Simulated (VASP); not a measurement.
# Mg16HO15 (a cell with a defect) in VASP: notebook, part 2 of 2

VASP 6.6.1.

### Step 4. Single point, HSE06

Contents of POSCAR:

```
Mg16HO15
1.0
   -4.2543812303      4.2543812303      4.2543812303
    4.2543812303     -4.2543812303      4.2543812303
    4.2543812303      4.2543812303     -4.2543812303
Mg O H
16 15 1
Direct
    0.0005090815      0.0002144343     -0.0008205872
    0.0003765485      0.2502071102      0.7490932657
    0.0005923653      0.5003415528      0.4991379106
    0.0004654329      0.7502106598      0.2491222167
    0.2504496769      0.0003337195      0.7492375082
    0.2405302603      0.2403051178      0.4991349300
    0.2406952446      0.5002471063      0.2392277797
    0.2505237153      0.7501910589     -0.0008860945
    0.5003855642      0.0002221538      0.4991823054
    0.5005410083      0.2403670928      0.2392476070
    0.5005567031      0.5002290945     -0.0009358860
    0.5005884242      0.7602655383      0.7590958505
    0.7504810458      0.0002399324      0.2491688928
    0.7505429955      0.2502385229     -0.0008236002
    0.7604695076      0.5002570608      0.7590916713
    0.7603884627      0.7601631636      0.4991032622
    0.0004229447      0.0002619518      0.4990509012
    0.0046970489      0.2523872886      0.2511956356
    0.0004830913      0.5002678387     -0.0008794388
   -0.0037114832      0.7481966511      0.7469959929
    0.2525332680      0.0044724034      0.2511828636
    0.2525963674      0.2523428757      0.0032228869
    0.2525786299      0.5002824994      0.7469975040
    0.2525789048      0.7482085150      0.4991131297
    0.5004859131      0.0002920300     -0.0009037013
    0.5004599295      0.2524135534      0.7470092024
    0.5004546422      0.7481579666      0.2511038521
    0.7483861865     -0.0038943716      0.7470044004
    0.7483680064      0.2523890694      0.4991426575
    0.7483539660      0.5002962186      0.2511688931
    0.7483739574      0.7481190094     -0.0051297252
    0.5005902141      0.5006008042      0.4992106549
```

Contents of INCAR.step1:

```
PREC = Accurate
ENCUT = 520
EDIFF = 1E-5
ISMEAR = -1
SIGMA = 0.01
LREAL = Auto
LASPH = T
NELM = 80
ALGO = Normal
ISIF = 2
LWAVE = T
LCHARG = F
GGA = PE
NELECT = 122.0
NBANDS = 84
```

Contents of INCAR.step2:

```
PREC = Accurate
ENCUT = 520
EDIFF = 1E-7
ISMEAR = -1
SIGMA = 0.01
LREAL = Auto
LASPH = T
NELM = 80
ALGO = Normal
ISIF = 2
LWAVE = F
LCHARG = F
GGA = PE
LHFCALC = T
HFSCREEN = 0.2079
PRECFOCK = Fast
ISTART = 1
NELECT = 122.0
NBANDS = 84
```

Contents of KPOINTS:

```
Automatic mesh
0
Gamma
  1 1 1
  0.25 0.25 0.25
```

Potentials or basis: VASP PAW PBE potentials, release 64 (Mg, O, H).

Command:

```console
$ cat potpaw_PBE.64/Mg/POTCAR potpaw_PBE.64/O/POTCAR potpaw_PBE.64/H/POTCAR > POTCAR
$ cp INCAR.step1 INCAR
$ mpirun -np 1 vasp_std > vasp.out
$ cp INCAR.step2 INCAR
$ mpirun -np 1 vasp_std > vasp.out
```

OUTCAR:

```text
PREC = Accurate
   ENCUT = 520
   EDIFF = 1E-7
   ISMEAR = -1
   LREAL = Auto
   LASPH = T
   NELM = 80
   ISIF = 2
   GGA = PE
   LHFCALC = T
   HFSCREEN = 0.2079
   PRECFOCK = Fast
   ISTART = 1
   NELECT = 122.0

 ion  position               nearest neighbor table
   1  0.001  0.000  0.999-  21 2.13  31 2.13  20 2.13  18 2.13  22 2.13  28 2.13   5 3.01   4 3.01
                            14 3.01  13 3.01   8 3.01   2 3.01  12 3.01   6 3.01  15 3.01  10 3.01
   2  0.000  0.250  0.749-  19 2.13  17 2.13  28 2.14  29 2.14  22 2.15  23 2.15  15 2.95  16 2.95
                             6 2.95   7 2.95  14 3.01  13 3.01   5 3.01   8 3.01   9 3.01   1 3.01
   3  0.001  0.500  0.499-  24 2.13  23 2.13  18 2.13  20 2.13  30 2.13  29 2.13   4 3.01  14 3.01
                             8 3.01   5 3.01   2 3.01  13 3.01   6 3.01  12 3.01   7 3.01  16 3.01
   4  0.000  0.750  0.249-  19 2.13  17 2.13  30 2.14  24 2.14  31 2.15  21 2.15  15 2.95  16 2.95
                             6 2.95   7 2.95   3 3.01  11 3.01   9 3.01   1 3.01  14 3.01  13 3.01
   5  0.250  0.000  0.749-  25 2.13  17 2.13  22 2.14  20 2.14  26 2.15  24 2.15  10 2.95  16 2.95
                             6 2.95  12 2.95   1 3.01  11 3.01   2 3.01   9 3.01   3 3.01   8 3.01
   6  0.241  0.240  0.499-  17 2.04  26 2.11  21 2.11  23 2.11  18 2.11  32 2.21  13 2.95   5 2.95
                             4 2.95   2 2.95  11 3.01   9 3.01   1 3.01   3 3.01   7 3.13  10 3.13
   7  0.241  0.500  0.239-  19 2.04  27 2.11  22 2.11  18 2.11  24 2.11  32 2.21   8 2.95   2 2.95
                            14 2.95   4 2.95   9 3.01   3 3.01  11 3.01   1 3.01  16 3.13  10 3.13
   8  0.251  0.750  0.999-  19 2.13  25 2.13  27 2.14  23 2.14  21 2.15  20 2.15  15 2.95   7 2.95
                            12 2.95  10 2.95  13 3.01   3 3.01   2 3.01  11 3.01   5 3.01   1 3.01
   9  0.500  0.000  0.499-  24 2.13  28 2.13  26 2.13  21 2.13  29 2.13  27 2.13   4 3.01   2 3.01
[... 17 lines left out ...]
  19  0.000  0.500  0.999-  15 2.04   7 2.04   4 2.13   8 2.13   2 2.13  14 2.13
  20  0.996  0.748  0.747-  16 2.11  15 2.11   1 2.13   3 2.13   5 2.14   8 2.15
  21  0.253  0.004  0.251-   6 2.11  10 2.11   1 2.13   9 2.13   4 2.15   8 2.15
  22  0.253  0.252  0.003-   7 2.11  10 2.11  11 2.13   1 2.13   5 2.14   2 2.15
[... 8 lines left out ...]
  31  0.748  0.748  0.995-  12 2.11  15 2.11  11 2.13   1 2.13   4 2.15  13 2.15
  32  0.501  0.501  0.499-  16 2.21   7 2.21  12 2.21  15 2.21  10 2.21   6 2.21

  LATTYP: Found a body centered cubic cell.
 ALAT       =     8.5087624606

  Lattice vectors:

 A1 = (  -4.2543812303,   4.2543812303,   4.2543812303)
 A2 = (   4.2543812303,  -4.2543812303,   4.2543812303)
 A3 = (   4.2543812303,   4.2543812303,  -4.2543812303)

Analysis of symmetry for initial positions (statically):
=====================================================================
 Subroutine PRICEL returns:
 Original cell was already a primitive cell.

 Routine SETGRP: Setting up the symmetry group for a
 body centered cubic supercell.

 Subroutine GETGRP returns: Found  1 space group operations
 (whereof  1 operations were pure point group operations)
 out of a pool of 48 trial point group operations.

The static configuration has the point symmetry C_1 .

Analysis of symmetry for dynamics (positions and initial velocities):
=====================================================================
 Subroutine PRICEL returns:
 Original cell was already a primitive cell.

 Routine SETGRP: Setting up the symmetry group for a
 body centered cubic supercell.

 Subroutine GETGRP returns: Found  1 space group operations
 (whereof  1 operations were pure point group operations)
 out of a pool of 48 trial point group operations.

The dynamic configuration has the point symmetry C_1 .

[... 128 lines left out ...]
   ISPIN  =      1    spin polarized calculation?
   LNONCOLLINEAR =      F non collinear calculations
   LSORBIT =      F    spin-orbit coupling
   LASPH  =      T    aspherical Exc in radial PAW
   ENCUT  =  520.0 eV  38.22 Ry    6.18 a.u.  13.70 13.70 13.70*2*pi/ulx,y,z
   NELM   =     80;   NELMIN=  2; NELMDL=  0     # of ELM steps
   EDIFF  = 0.1E-06   stopping-criterion for ELM
   LREAL  =      T    real-space projection
   EDIFFG = 0.1E-05   stopping-criterion for IOM
   NSW    =      0    number of steps for IOM
   IBRION =     -1    ionic relax: 0-MD 1-quasi-New 2-CG
   NFREE  =      0    steps in history (QN), initial steepest desc. (CG)
   ISIF   =      2    stress and relaxation
   ISYM   =      3    0-nonsym 1-usesym 2-fastsym
   POTIM  = 0.5000    time-step for ionic-motion
   TEBEG  =    0.0;   TEEND  =   0.0 temperature during run
   PSTRESS=    0.0 pullay stress
   NELECT =     122.0000    total number of electrons
   NUPDOWN=      -1.0000    fix difference up-down
   EMIN   =  10.00;   EMAX   =-10.00  energy-range for DOS
   EFERMI =   0.00;   METHOD = LEGACY
   ISMEAR =    -1;   SIGMA  =   0.01  broadening in eV -4-tet -1-fermi 0-gaus
   EFERMI_NEDOS =   21; number of points for ismear=-14 and -15
   IALGO  =     38    algorithm
   IMIX   =      1    mixing-type and parameters
     AMIX     =   0.40;   BMIX     =  1.00
     AMIX_MAG =   1.60;   BMIX_MAG =  1.00
  volume/ion in A,a.u.               =       9.63        64.96
  Fermi-wavevector in a.u.,A,eV,Ry     =   1.202278  2.271977 19.666858  1.445473
  Thomas-Fermi vector in A             =   2.338064
   LORBIT       =      0    0 simple, 1 ext, 2 COOP (PROOUT), +10 PAW based schemes
   GGA     = PE    functional components
   LHFCALC =     T    Hartree Fock is set to
   PRECFOCK=fast      Normal, Fast or Accurate (Low or Medium for compatibility)
   ENCUT4O =  -1.0   cutoff for four orbital integrals eV
   NKREDX  =     1    reduce k-point grid by
   NKREDY  =     1    reduce k-point grid by
   NKREDZ  =     1    reduce k-point grid by
   AEXX    =    0.2500 exact exchange contribution
   HFSCREEN=    0.2079 screening length (either q_TF or 0.3 A-1)
   HFSCREENC=   0.2079 screening length for correlation (either q_TF or 0.3 A-1)
   ENCUTFOCK=  -1.0 apply spherical cutoff to Coloumb kernel
   IVDW    =     0    specifies the selected vdW correction
   LEPSILON=     F    determine dielectric tensor
   LRPA    =     F    only Hartree local field effects (RPA)
 non-spin polarized calculation
  energy-cutoff  :      520.00
  volume of cell :      308.01
 maximum number of plane-waves:      8280
 NGX is ok and might be reduce to    54
  NGX = 28; NGY = 28; NGZ = 28

 number of electron     122.0000010 magnetization

 Free energy of the ion-electron system (eV)
  ---------------------------------------------------
  ext. energy  EPLUGINS =         0.00000000
  ---------------------------------------------------
  free energy    TOTEN  =      -224.48084438 eV

  energy without entropy =     -224.48084438  energy(sigma->0) =     -224.48084438

 E-fermi :   1.6236     XC(G=0):  -8.8775

 val. band max:        1.2916060633   @ k =   0.2500   0.2500   0.2500
 cond. band min:       9.3386238878   @ k =   0.2500   0.2500   0.2500
 fundamental gap:      8.0470178245
 Fermi energy:         1.6236184832

 k-point     1 :       0.2500    0.2500    0.2500
  band No.  band energies     occupation
      1     -16.4537      2.00000
      2     -16.4536      2.00000
      3     -16.4530      2.00000
      4     -16.2234      2.00000
      5     -15.7604      2.00000
      6     -15.7603      2.00000
[... 65 lines left out ...]
     72      12.9309      0.00000
     73      12.9313      0.00000
 [bands above 73 left out]

------------------------ aborting loop because EDIFF is reached ----------------------------------------

  FORCE on cell =-STRESS in cart. coord.  units (eV):
  Direction    XX          YY          ZZ          XY          YZ          ZX
  --------------------------------------------------------------------------------------
  -------------------------------------------------------------------------------------
  Total      -18.1889376    -18.1929899    -18.1878078     -0.0182605     -0.0197583     -0.0208542
  in kB      -94.6125425    -94.6336210    -94.6066653     -0.0949849     -0.1027756     -0.1084765
  external PRESSURE =     -94.6176096 kB  Pullay stress =       0.0000000 kB

 VOLUME and BASIS-vectors are now :
 -----------------------------------------------------------------------------
  energy-cutoff  :      520.00
  volume of cell :      308.01
      direct lattice vectors                 reciprocal lattice vectors
    -4.254381230  4.254381230  4.254381230     0.000000000  0.117525904  0.117525904
     4.254381230 -4.254381230  4.254381230     0.117525904  0.000000000  0.117525904
     4.254381230  4.254381230 -4.254381230     0.117525904  0.117525904  0.000000000

 POSITION                                       TOTAL-FORCE (eV/Angst)
 -----------------------------------------------------------------------------------
      4.24964      4.25214     -4.24781         0.000225     -0.003098      0.002502
      4.24980      2.12405     -2.12085         0.000430      0.002365      0.004316
      4.24965     -0.00260      0.00764         0.002061     -0.000031     -0.005067
      4.24956     -2.12984      2.13380         0.001295     -0.000275      0.001653
      2.12345      4.25163     -2.12061        -0.004661     -0.000373      0.001431
      2.12255      2.12447     -0.07785         0.000968     -0.002366     -0.162761
[... 24 lines left out ...]
      4.23147      4.23364      2.13409        -0.009837     -0.010904      0.002272
      2.12388      2.12379      2.13562        -0.005241      0.000105     -0.002742
 -----------------------------------------------------------------------------------
    total drift:                                0.010710      0.007160     -0.018440

  FREE ENERGIE OF THE ION-ELECTRON SYSTEM (eV)
  ---------------------------------------------------
  free  energy   TOTEN  =      -224.4808443756 eV

  energy  without entropy=     -224.4808443756  energy(sigma->0) =     -224.48084438
```

It took 3.6 min on 1 thread of Intel Xeon 6975P-C (Granite Rapids), shared host; peak memory 0.55 GiB.

Results:

- Free energy: -224.4808 eV
- Largest force: 0.173 eV/Å

Forces on the atoms (eV/Å):
```
Mg   0.000 -0.003  0.003
Mg   0.000  0.002  0.004
Mg   0.002  0.000 -0.005
Mg   0.001  0.000  0.002
Mg  -0.005  0.000  0.001
Mg   0.001 -0.002 -0.163
Mg   0.002 -0.173  0.000
Mg   0.003 -0.002  0.001
Mg  -0.002 -0.003  0.006
Mg  -0.168 -0.002  0.000
Mg   0.005 -0.004 -0.003
Mg   0.164 -0.004 -0.004
Mg   0.001 -0.003  0.000
Mg   0.002 -0.003  0.001
Mg  -0.001  0.161  0.002
Mg   0.001 -0.001  0.167
O    0.002  0.004 -0.004
O    0.000  0.013  0.011
O    0.000  0.005 -0.003
O   -0.001 -0.009 -0.011
O    0.011  0.004  0.013
O    0.014  0.014 -0.004
O   -0.012  0.000  0.011
O   -0.013  0.012 -0.001
O    0.002  0.004 -0.002
O   -0.004 -0.009  0.011
O    0.003  0.015 -0.011
O   -0.011  0.000 -0.012
O    0.007 -0.012  0.000
O    0.007  0.006 -0.009
O   -0.010 -0.011  0.002
H   -0.005  0.000 -0.003
```

Caveat: the k points lie up to 1.04 Å⁻¹ apart; the cell carries a net charge on a neutralising background, which shifts energy and pressure; the cell is charged against a uniform background, so pressure and absolute levels hang on convention; the PAW data sets were made with another functional, which shifts forces and pressure a little.
